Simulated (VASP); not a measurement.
## Nb8P8S7 (a cell with a defect): single point with PBE

Crystal: Nb8P8S7 (a cell with a defect).

```
Nb P S
1.0
     0.00000    0.00000    9.38350
     6.82762    0.00000    0.00000
     1.70690    5.89820   -2.34588
Nb P S
8 8 7
Direct
  0.31227 0.43788 0.25128
  0.19195 0.05803 0.74825
  0.29828 0.93550 0.24384
  0.18799 0.56573 0.75132
  0.81446 0.43952 0.25177
  0.68476 0.06420 0.75387
  0.82353 0.93341 0.24545
  0.68851 0.55485 0.75690
  0.11621 0.25047 0.99199
  0.38373 0.24121 0.00901
  0.11567 0.75005 0.99609
  0.38613 0.75222 0.01235
  0.61963 0.24088 0.00994
  0.88208 0.25036 0.99626
  0.61964 0.75244 0.00303
  0.87817 0.75147 0.98694
  0.10688 0.39450 0.42610
  0.39840 0.09987 0.56964
  0.10739 0.88964 0.42972
  0.60526 0.39545 0.42063
  0.88517 0.10049 0.56939
  0.40036 0.61037 0.57599
  0.88643 0.61162 0.57135
```

* Program: VASP 6.6.1
* Task: single point
* Functional: PBE
* Potentials or basis: VASP PAW PBE potentials, release 64 (Nb_sv, P, S)
* Cutoff: 520 eV
* k mesh: 2 × 2 × 3
* Occupations: gaussian, width 0.1 eV
* Spin: no spin polarisation

```
Pressure               : 3.7 GPa
Largest force          : 0.020 eV/Å
Band gap on the k mesh : none (metal or under the smearing width)
```

Forces on the atoms (eV/Å):
```
Nb   0.003 -0.005  0.000
Nb  -0.005  0.008  0.003
Nb  -0.004 -0.011 -0.010
Nb   0.005  0.006 -0.002
Nb   0.002 -0.006 -0.002
Nb   0.005  0.019  0.000
Nb  -0.002 -0.013  0.009
Nb  -0.005  0.013  0.000
P    0.001  0.001 -0.007
P   -0.001  0.001  0.007
P    0.002 -0.001 -0.005
P    0.000 -0.002  0.006
P   -0.002 -0.002 -0.003
P   -0.001  0.001  0.005
P    0.002  0.003 -0.004
P    0.001 -0.001  0.006
S   -0.002  0.007  0.000
S    0.001 -0.007  0.001
S    0.000  0.007 -0.001
S    0.001  0.007 -0.001
S    0.000 -0.009 -0.003
S    0.001 -0.006  0.002
S    0.000 -0.011 -0.001
```

Stress tensor (GPa, compression positive):
```
 3.21 -0.04 -0.13
-0.04  2.97 -0.02
-0.13 -0.02  5.03
```

Levels at points of the mesh, in eV from the Fermi level:
| k point | band 90 | band 91 | band 92 | band 93 | band 94 | band 95 | band 96 | band 97 |
| --- | --- | --- | --- | --- | --- | --- | --- | --- |
| (0.00, 0.00, 0.00) | -1.19 | -1.10 | -0.60 | -0.02 | 0.07 | 0.20 | 0.22 | 0.53 |
| (0.50, 0.00, 0.00) | -1.10 | -0.90 | -0.27 | 0.07 | 0.23 | 0.42 | 0.44 | 0.46 |
| (0.00, 0.50, 0.00) | -1.15 | -0.59 | -0.40 | -0.23 | -0.07 | 0.15 | 0.22 | 0.40 |
| (0.50, 0.50, 0.00) | -0.98 | -0.72 | -0.34 | -0.16 | 0.14 | 0.41 | 0.48 | 0.56 |

It took 18 min on 1 thread of Intel(R) Xeon(R) 6975P-C (Granite Rapids), with other jobs on the host, peak memory 0.57 GiB.

Caveat: the k mesh is coarse (spacing up to 0.48 Å⁻¹), so the values aren't converged.
